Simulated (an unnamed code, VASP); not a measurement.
## ZnGa47O72 in two plane-wave programs

One calculation is typed for both programs; each brings its own data sets. How far apart do they land? Of the first pair: The structure shown is the start of the unnamed-code relaxation below; VASP solves that cell, so the two are compared at the walk's first step.

Program: the unnamed code. Level of theory: plane waves, with VASP 6.6.1 beside it; PBE. Results are calculated unless marked as measured.

## 1. The starting structure

The cell holds 120 atoms: 47 Ga, 72 O and 1 Zn. Cell: a = 12.456 Å, b = 9.250 Å, c = 11.754 Å, α = 90.0°, β = 103.7°, γ = 90.0°. It derives from Ga2O3 (Ga2O3 (C2/m)). Nearest the centre at fractional (0.504, 0.667, 0.372): O97 at 0.09 Å, Ga24 at 1.87 Å, Ga39 at 1.87 Å, Zn120 at 1.96 Å, O98 at 2.83 Å, O82 at 2.96 Å, O106 at 2.96 Å, O93 at 2.99 Å. The cell carries charge −1.

## 2. The unnamed code: relaxation, PBE

The unnamed code runs on its PAW soft_1 files.

The two programs are compared at the cell with which this relaxation starts, whose forces are those of its first step.

Contents of input.yaml:

```yaml
crystal:
  checkpoint: "../qm1.hrelax.run"
  host: checkpoint
total_charge: -1
basis:
  ecutwfc: 420
  xc_grid: 2
hamiltonian:
  xc: pbe
  pseudopotentials: { kind: paw, paw: { folder: soft_1 } }
kpoints:
  mp_grid: { grid: [1, 1, 1] }
scf:
  occupations: { method: fermi_dirac, width: 0.01 }
  max_iter: 100
output:
  forces: true
  charged_corrections:
    epsilon: [4.21, 4.32, 4.34]
    static_epsilon: [[11.66, 0.0, -0.38], [0.0, 12.04, 0.0], [-0.38, 0.0, 13.67]]
    defect_position: [0.504, 0.666667, 0.371655]
relax:
  f_tol: 0.02
  max_steps: 60
  escape_saddle: false
checkpoint:
  read: "../qm1.hrelax.run"
  write: "../qm1.semirelax.run"
  compress: false
  write_wavefunctions: true
  write_every: 100000
```

Started as:

```
$ dft run input.yaml --threads 32 --pin off --max-ram 131891MiB --backend cuda --events-out ev --progress --plain --runs-dir out
```

Numbers of over 12 decimals in the logs are rounded to 6 here.

Log:

```text
Warning: checkpoint.read: hamiltonian.xc differs: saved {"exchange":"pbe","correlation":"pbe","exx":{"coeff":0.233,"omega":null}}, current pbe; the SCF iterates under this deck's functional from the saved state
crystal.checkpoint: the structure is that of <dir>, a `relax` run, at its step 6: its result, under {"exchange":"pbe","correlation":"pbe","exx":{"coeff":0.233,"omega":null}} at a charge of -1 e; 120 atoms read, 0 with a starting moment; this deck's functional is pbe; crystal.structure_sha256 for this input is
Engine: dft, aarch64-unknown-linux-gnu
Pseudopotentials: kind: paw
Pseudopotential: Ga, paw, valence charge 13, recommended cutoff 420 eV (normal), soft_1/Ga.paw
Pseudopotential: O, paw, valence charge 6, recommended cutoff 420 eV (normal), soft_1/O.paw
Pseudopotential: Zn, paw, valence charge 12, recommended cutoff 420 eV (normal), soft_1/Zn.paw
Functional definition: PBE
  parameter kappa = 0.804
  parameter beta = 0.066725
  exchange = pbe_x(kappa = kappa, mu = beta*pi^2/3)
  correlation = pbe_c(beta = beta)
[...]
Crystal: 120 atoms, lattice volume = 1315.757 Å³
Basis set: ecut = 420 eV, 25765 PW (Γ), exchange–correlation on 180×128×160 points (8 copies of the dense FFT grid, shifted against one another)
Bands: 648, of which v1, the nominal top of the filled ones, is band 528 counted from 1 (527 counted from 0)
Symmetry: 1 space group operations
Space group: P1 (ITA 1), of the structure as read, at distance tolerance 1.1e-4 Å
k-points: 1
Non-local potential: Ga, projectors of the file, l = 0: 2, l = 1: 2, l = 2: 3, l = 3: 1
Non-local potential: O, projectors of the file, l = 0: 2, l = 1: 2, l = 2: 1
Non-local potential: Zn, projectors of the file, l = 0: 2, l = 1: 2, l = 2: 3, l = 3: 1
PAW form: soft (Blöchl's): semilocal exchange-correlation on the pseudo side does not see the compensation charge
PAW one-centre angular grid: Ga, 590 points (default); XC on 64 Gauss nodes
PAW one-centre angular grid: O, 110 points (default); XC on 64 Gauss nodes
PAW one-centre angular grid: Zn, 590 points (default); XC on 64 Gauss nodes
Initial density: read from a saved state, or passed on in memory by an earlier SCF of this step, an earlier step, the calling program or the single point that the run made first
Initial wavefunctions: those read from a saved state, or passed on in memory by an earlier step or the calling program
[...]
Functional: x = pbe(κ = 0.804, μ = 0.219515), c = pbe(β = 0.066725)
iter 1 solved again at ethr=1.73e-4 eV; its pass at ethr=3.10e-3 eV (dr2=1.83e0 eV) is discarded
SCF iter   1: F=—  HF=-222006.243580 eV  |Δ(HF+E_count)|=         —  Δρ=1.87e-2  dr2=1.89e0  Hψ=2508
preconditioner: auto → Resta (q_TF=auto, 2.630 Å⁻¹)  ε∞=4.7  [insulator: Δε(μ)=1.665 eV  Ē_g=17.275 eV  σ=0.010 eV  W_gap=1.00  n_scr=398 (ndim 8)  ℏωp=33.3 eV  f_vac=0.032  D(μ)=0.00/eV (n_scr^D=0)  ε∞_Penn≈4.7]
SCF iter   2: F=—  HF=-222005.650456 eV  |Δ(HF+E_count)|=   5.93e-1  Δρ=7.23e-3  dr2=3.06e-1  Hψ=1224
[...]
SCF iter  10: F=-222005.575786 eV  HF=-222005.575786 eV  |Δ(HF+E_count)|=   1.74e-7  Δρ=2.41e-6  dr2=7.30e-8  Hψ=3497
the close of an SCF that set out from a saved state, or from moments laid or turned on an earlier close, made the solve for its band table that it was to leave out: from there its bands could lack a level that would hold charge
SCF 1 converged in 10 iterations: F = -222005.575786 eV  dr2 = 7.30e-8
  greatest PAW one-centre occupation: 0.998 electrons in one spin orbital (limit 2), on the Ga atom at site 42 (counted from 0), in its partial waves of l = 2
relax step   1: F+E_penalty+E_count = -222005.57578580 eV  Δ(F+E_penalty+E_count) = +0.000e0 eV  max|allowed force component| = 3.094e-1 eV/Å  Δτ_max = 0.0000 Å  (10 SCF iters, accepted)
[...]
relax step   2: F+E_penalty+E_count = -222005.69478590 eV  Δ(F+E_penalty+E_count) = -1.190e-1 eV  max|allowed force component| = 1.980e-1 eV/Å  Δτ_max = 0.0353 Å  (6 SCF iters, dr2 threshold 5.98e-6 eV, accepted)
[...]
relax step   3: F+E_penalty+E_count = -222005.72874702 eV  Δ(F+E_penalty+E_count) = -3.396e-2 eV  max|allowed force component| = 4.799e-2 eV/Å  Δτ_max = 0.0290 Å  (7 SCF iters, dr2 threshold 2.45e-6 eV, accepted)
[...]
relax step   4: F+E_penalty+E_count = -222005.73201798 eV  Δ(F+E_penalty+E_count) = -3.271e-3 eV  max|allowed force component| = 3.922e-2 eV/Å  Δτ_max = 0.0076 Å  (7 SCF iters, accepted)
[...]
relax step   5: F+E_penalty+E_count = -222005.73395408 eV  Δ(F+E_penalty+E_count) = -1.936e-3 eV  max|allowed force component| = 1.081e-2 eV/Å  Δτ_max = 0.0138 Å  (7 SCF iters, accepted)
[...]
NSCF: frozen V_eff on 1 k-points
the band table was solved once a step of the walk had ended and its energy, with any forces and stress, was formed, with the checks that follow a solve (2545 applications of the Hamiltonian). They found nothing against the state; the energy, forces and stress were not computed again (output.eigenvalues in the input reference)
SCF converged after 7 iterations
Free energy (F): -222005.733954 eV
Harris-Foulkes:  -222005.733954 eV  (|F-HF|=5.79e-9)
Internal energy: -222005.733954 eV  (E = F + TS)
E sigma→0 (E₀):  -222005.733954 eV
Fermi energy:    8.683536 eV
--- Per-component energies (eV) ---
  E_band       = -1710.492370
  E_kinetic    = 17551.380070
  E_local      = -86586.353448  (includes V_loc(G=0)·N_el)
  E_nonlocal   = 526.038340
  E_hartree    = 49724.805739
  E_xc         = -8130.313510
  E_vxc        = -9174.714769  (∫ρ·V_xc dr)
  E_paw        = -107684.252253  (= ΣΔE_a)
  E_vpaw       = -23476.497234  (= ΣTr[D̂ρ^β])
  E_aug_tail   = 0.046018  (compensation charges beyond the density's cutoff)
  E_ewald      = -87407.084910
  E_smearing   = -0.000000  (= −TS)
  E_closure    = -0.000000  (closes the sum)
  E_deformation_potential = -16.364664  (in the stress; not in F)
  Σ components = -222005.733954   (vs F -222005.733954, Δ=0.00e0)
--- Forces (eV/Å), atoms counted from 1 ---
  atom   1  Ga    -0.00501613     0.01080772     0.00002835
  atom   2  Ga     0.00022910    -0.00000429    -0.00116357
  atom   3  Ga     0.00036803     0.00001312     0.00243038
  atom   4  Ga     0.00093762    -0.00012223     0.00206922
  atom   5  Ga    -0.00323153     0.00002759     0.00346227
  atom   6  Ga     0.00038795    -0.00005121     0.00084424
  [... 114 more lines of this table ...]
  max |Σ_I F_I| component: 2.54e-5 eV/Å
--- Charged-cell corrections in eV (Makov–Payne, q = -1.000 e, ε = [[11.660, 0.000, -0.380], [0.000, 12.040, 0.000], [-0.380, 0.000, 13.670]]) ---
  F (periodic)     = -222005.733954  (uncorrected; the corrections below are reported, never added to it)
  E_corr1          = +0.147057  (monopole, q²α_M/2ε̄L, of the cell on which ε is isotropic)
  F Makov-Payne    = -222005.586897  (F + E_corr1; no measured alignment; for a localised charge, not one spread in a band: unchecked)
  no potential alignment in this run, which stands beside a crystal: run the host's input off dft write-host-input, and read the two finished runs by dft place-levels (neither reads a slab, a wire or a sheet, whose cell leaves a vacuum)
--- Band table (eV) ---
  k-point 0: bands = ["-11.1136", "-10.8575", "-10.7874", "-10.6705", "-10.6137", "-10.4849", "-10.4778", "-10.4311", "-10.3525", "-10.3129", "-10.2989", "-10.2416", "-10.2413", "-10.2267", "-10.2211"
--- Relaxed structure (5 steps of the walk, 5 accepted, 0 SCFs on fresh bases) ---
  F+E_penalty+E_count = -222005.73395408 eV   max|allowed force component| = 1.081e-2 eV/Å
  atoms:
    - { symbol: Ga, position: [0.341653, -0.00164686, 0.342849] }
    - { symbol: Ga, position: [0.841707, 0.166721, 0.343049] }
    - { symbol: Ga, position: [0.158307, 0.166719, 0.157938] }
    - { symbol: Ga, position: [0.658851, 1.4118795289940138e-5, 0.157310] }
    - { symbol: Ga, position: [0.410355, 0.166721, 0.103675] }
    - { symbol: Ga, position: [0.910307, -7.133141049830715e-5, 0.102505] }
  [... 114 more lines of this table ...]
```

Run time: 5.7 s. Hardware: 1 × NVIDIA GB200 with 32 threads of Arm Neoverse V2, shared host; peak memory 1.9 GiB.

Reading the cycles: dr2 is the Hartree energy of the density residual (eV), the measure of convergence; HF is the Harris–Foulkes estimate of the energy, which meets the free energy F at convergence.

## 3. VASP: single point, PBE, start cell, pair 1

The same cell, functional, mesh and smearing now go to VASP, with its own data sets.

Lines of VASP's logs that name or quote its potential files are left out.

Contents of INCAR:

```
SYSTEM = ZnGa47O72
PREC = Accurate
ENCUT = 520
EDIFF = 1E-06
NELM = 120
ISMEAR = -1
SIGMA = 0.01
LREAL = Auto
ALGO = Normal
GGA = PE
NELECT = 1056
NBANDS = 624
LORBIT = 11
LWAVE = .FALSE.
LCHARG = .FALSE.
ISIF = 2
LASPH = .TRUE.
GGA_COMPAT = .FALSE.
EFERMI = MIDGAP
NCORE = 4
```

Contents of POSCAR:

```
ZnGa47O72
1.0
   12.4559539913      0.0000000000      0.0134573190
    0.0000000000      9.2496623056      0.0000000000
   -2.7954349481      0.0000000000     11.4171539369
Ga O Zn
47 72 1
Direct
    0.3420618936      0.9985945433      0.3422391242
    0.8419265456      0.1667087888      0.3427009873
[... 1 atom line left out ...]
    0.6584000193      0.0000000000      0.1577573282
[... 3 atom lines left out ...]
    0.5894469364      0.1667087888      0.3974780098
[... 3 atom lines left out ...]
    0.6582447850      0.0003243362      0.6578821510
[... 4 atom lines left out ...]
    0.3420618936      0.3349311464      0.3422391242
    0.8421689856      0.5000182544      0.3423503515
    0.1592511024      0.5010993750      0.1586960215
    0.6583197577      0.3335256897      0.1577574228
    0.4099649552      0.4989371339      0.1039210803
[... 2 atom lines left out ...]
    0.5910488597      0.5003425906      0.3981768217
[... 3 atom lines left out ...]
    0.6582447850      0.3332013535      0.6578821510
    0.4106189572      0.4982884615      0.6026435491
[... 3 atom lines left out ...]
    0.8421689856      0.8334358321      0.3423503515
    0.1592511024      0.8323547115      0.1586960215
    0.6573549628      0.6667270432      0.1581089100
    0.4100452168      0.8345169526      0.1039209857
[... 2 atom lines left out ...]
    0.5910488597      0.8331114959      0.3981768217
[... 3 atom lines left out ...]
    0.6572046933      0.6667270432      0.6571826769
    0.4106189572      0.8351656249      0.6026435491
[... 4 atom lines left out ...]
    0.5064805875      0.9996756638      0.3712119634
    0.4967315284      0.0005405603      0.1285184849
[... 11 atom lines left out ...]
    0.4972411413      0.0009730085      0.6323211991
[... 10 atom lines left out ...]
    0.5064003259      0.3337419138      0.3712120580
    0.4966512668      0.3328770174      0.1285185795
[... 1 atom line left out ...]
    0.3228315955      0.4883421525      0.2121943495
[... 2 atom lines left out ...]
    0.6760859018      0.4992614700      0.2834245482
[... 1 atom line left out ...]
    0.6590061374      0.5005588147      0.0549288857
    0.3373818749      0.4893151610      0.4494517437
[... 3 atom lines left out ...]
    0.4972411413      0.3324445692      0.6323211991
[... 4 atom lines left out ...]
    0.6748806461      0.5004507026      0.7849520086
[... 1 atom line left out ...]
    0.6606296914      0.4991533580      0.5565405994
[... 3 atom lines left out ...]
    0.5114042675      0.6667270432      0.3738337850
    0.4945415020      0.6667270432      0.1291341787
[... 1 atom line left out ...]
    0.3228315955      0.8451119340      0.2121943495
    0.8256690312      0.6667270432      0.2162437961
    0.1668767663      0.6667270432      0.2774556867
    0.6760859018      0.8341926164      0.2834245482
    0.1597901983      0.6667270432      0.0530648580
    0.6590061374      0.8328952718      0.0549288857
    0.3373818749      0.8441389255      0.4494517437
    0.8404588560      0.6667270432      0.4452676827
[... 2 atom lines left out ...]
    0.4947286209      0.6667270432      0.6289958355
[... 2 atom lines left out ...]
    0.8250125752      0.6667270432      0.7162816222
[... 3 atom lines left out ...]
    0.6606296914      0.8343007285      0.5565405994
[... 2 atom lines left out ...]
    0.3427348079      0.6667270432      0.3484570437
```

Contents of KPOINTS:

```
Automatic mesh
0
Gamma
1 1 1
0 0 0
```

Potentials, in the order of the species: Ga_d, O and Zn (PBE family, release 64).

Started as:

```
$ mpirun -np 16 vasp_gam
```

Log:

```text
[banner, memory and clock lines left out]
running   16 mpi-ranks, on    1 nodes
[...]
LDA part: xc-table for (Slater+PW92), standard interpolation
 POSCAR, INCAR and KPOINTS ok, starting setup
[...]
entering main loop
       N       E                     dE             d eps       ncg     rms          rms(c)
DAV:   1     0.303433530466E+05    0.30343E+05   -0.39862E+05  1384   0.340E+03
DAV:   2     0.752286751318E+04   -0.22820E+05   -0.21741E+05  1248   0.950E+02
DAV:   3     0.439552077571E+03   -0.70833E+04   -0.65376E+04  1656   0.372E+02
DAV:   4    -0.736638946683E+03   -0.11762E+04   -0.11505E+04  1592   0.157E+02
DAV:   5    -0.814749833487E+03   -0.78111E+02   -0.77048E+02  1584   0.440E+01BRMIX: very serious problems
 the old and the new charge density differ
 old charge density:  1055.00000 new 1055.99999
    0.594E+01
DAV:   6    -0.702173630184E+03    0.11258E+03   -0.37704E+02  2256   0.641E+01    0.170E+01
DAV:   7    -0.706281866074E+03   -0.41082E+01   -0.63659E+01  1440   0.133E+01    0.125E+01
DAV:   8    -0.706117876667E+03    0.16399E+00   -0.85023E+00  1616   0.141E+01    0.437E+00
DAV:   9    -0.706056565950E+03    0.61311E-01   -0.24496E+00  1456   0.794E+00    0.240E+00
[...]
DAV:  19    -0.706019712547E+03    0.11621E-05   -0.85062E-06  1344   0.182E-02    0.301E-03
DAV:  20    -0.706019713644E+03   -0.10966E-05   -0.18648E-05  1176   0.104E-02    0.288E-03
DAV:  21    -0.706019713384E+03    0.26019E-06   -0.13874E-06   800   0.778E-03
   1 F= -.70601971E+03 E0= -.70601971E+03  d E =0.000000E+00
```

Parts of OUTCAR (step 3):

```text
  FREE ENERGIE OF THE ION-ELECTRON SYSTEM (eV)
  ---------------------------------------------------
  free  energy   TOTEN  =      -706.0197133838 eV

  energy  without entropy=     -706.0197133838  energy(sigma->0) =     -706.01971338
```

The run ends at a pressure of 3.28 GPa, with forces up to 0.34 eV/Å.

## 4. Side by side

Known differences besides the potentials themselves: the cutoff is 420 eV in the unnamed code and 520 eV in VASP (PREC = Accurate, projectors in real space). Total energies have different zeros and are not compared.

Forces on 8 of the 120 atoms, those with the largest forces and the largest differences (eV/Å; atoms numbered as in POSCAR):

| atom | unnamed code x, y, z | VASP x, y, z |
| --- | --- | --- |
| O59 | -0.210, -0.002, -0.025 | -0.230, -0.006, -0.015 |
| O61 | -0.113, 0.000, -0.071 | -0.134, -0.015, -0.086 |
| O71 | -0.209, -0.001, -0.031 | -0.230, -0.001, -0.033 |
| O82 | -0.236, 0.103, -0.123 | -0.262, 0.099, -0.112 |
| O93 | 0.208, -0.002, 0.020 | 0.231, -0.002, 0.018 |
| O97 | -0.309, 0.000, -0.129 | -0.308, -0.002, -0.136 |
| O104 | 0.224, 0.001, 0.069 | 0.244, -0.004, 0.066 |
| O106 | -0.236, -0.102, -0.126 | -0.260, -0.100, -0.111 |

The forces differ by 9.6 meV/Å r.m.s., which is 12.1 % of the r.m.s. force of 0.079 eV/Å (both taken over all components). The cell carries a charge of -1 e against a uniform background, so its pressure also hangs on how the neutralising background is counted, and in a defect's cell a gap may be the spacing between its levels.

## 5. The unnamed code: relaxation, PBE

This run makes the geometry at which the two programs are then compared.

The structure compared here is the end of the unnamed-code relaxation.

This is the run of step 2 again, met here at its other cell.

[end of part 1 of 2]

[Lines on the potential files, build, host, timing and source positions are cut from VASP's logs without a mark.]

[Logs are printed without paths, hosts, clocks, repeated set-up lines and the standing remarks that a program may print on its own settings, such as how far it seeks lower states.]

[Hosts, paths, dates, database ids (printed as entryN), source tags and the programs' standing remarks are cut or masked in the printed files.]

[VASP runs that did not converge can be left out without a line of their own.]
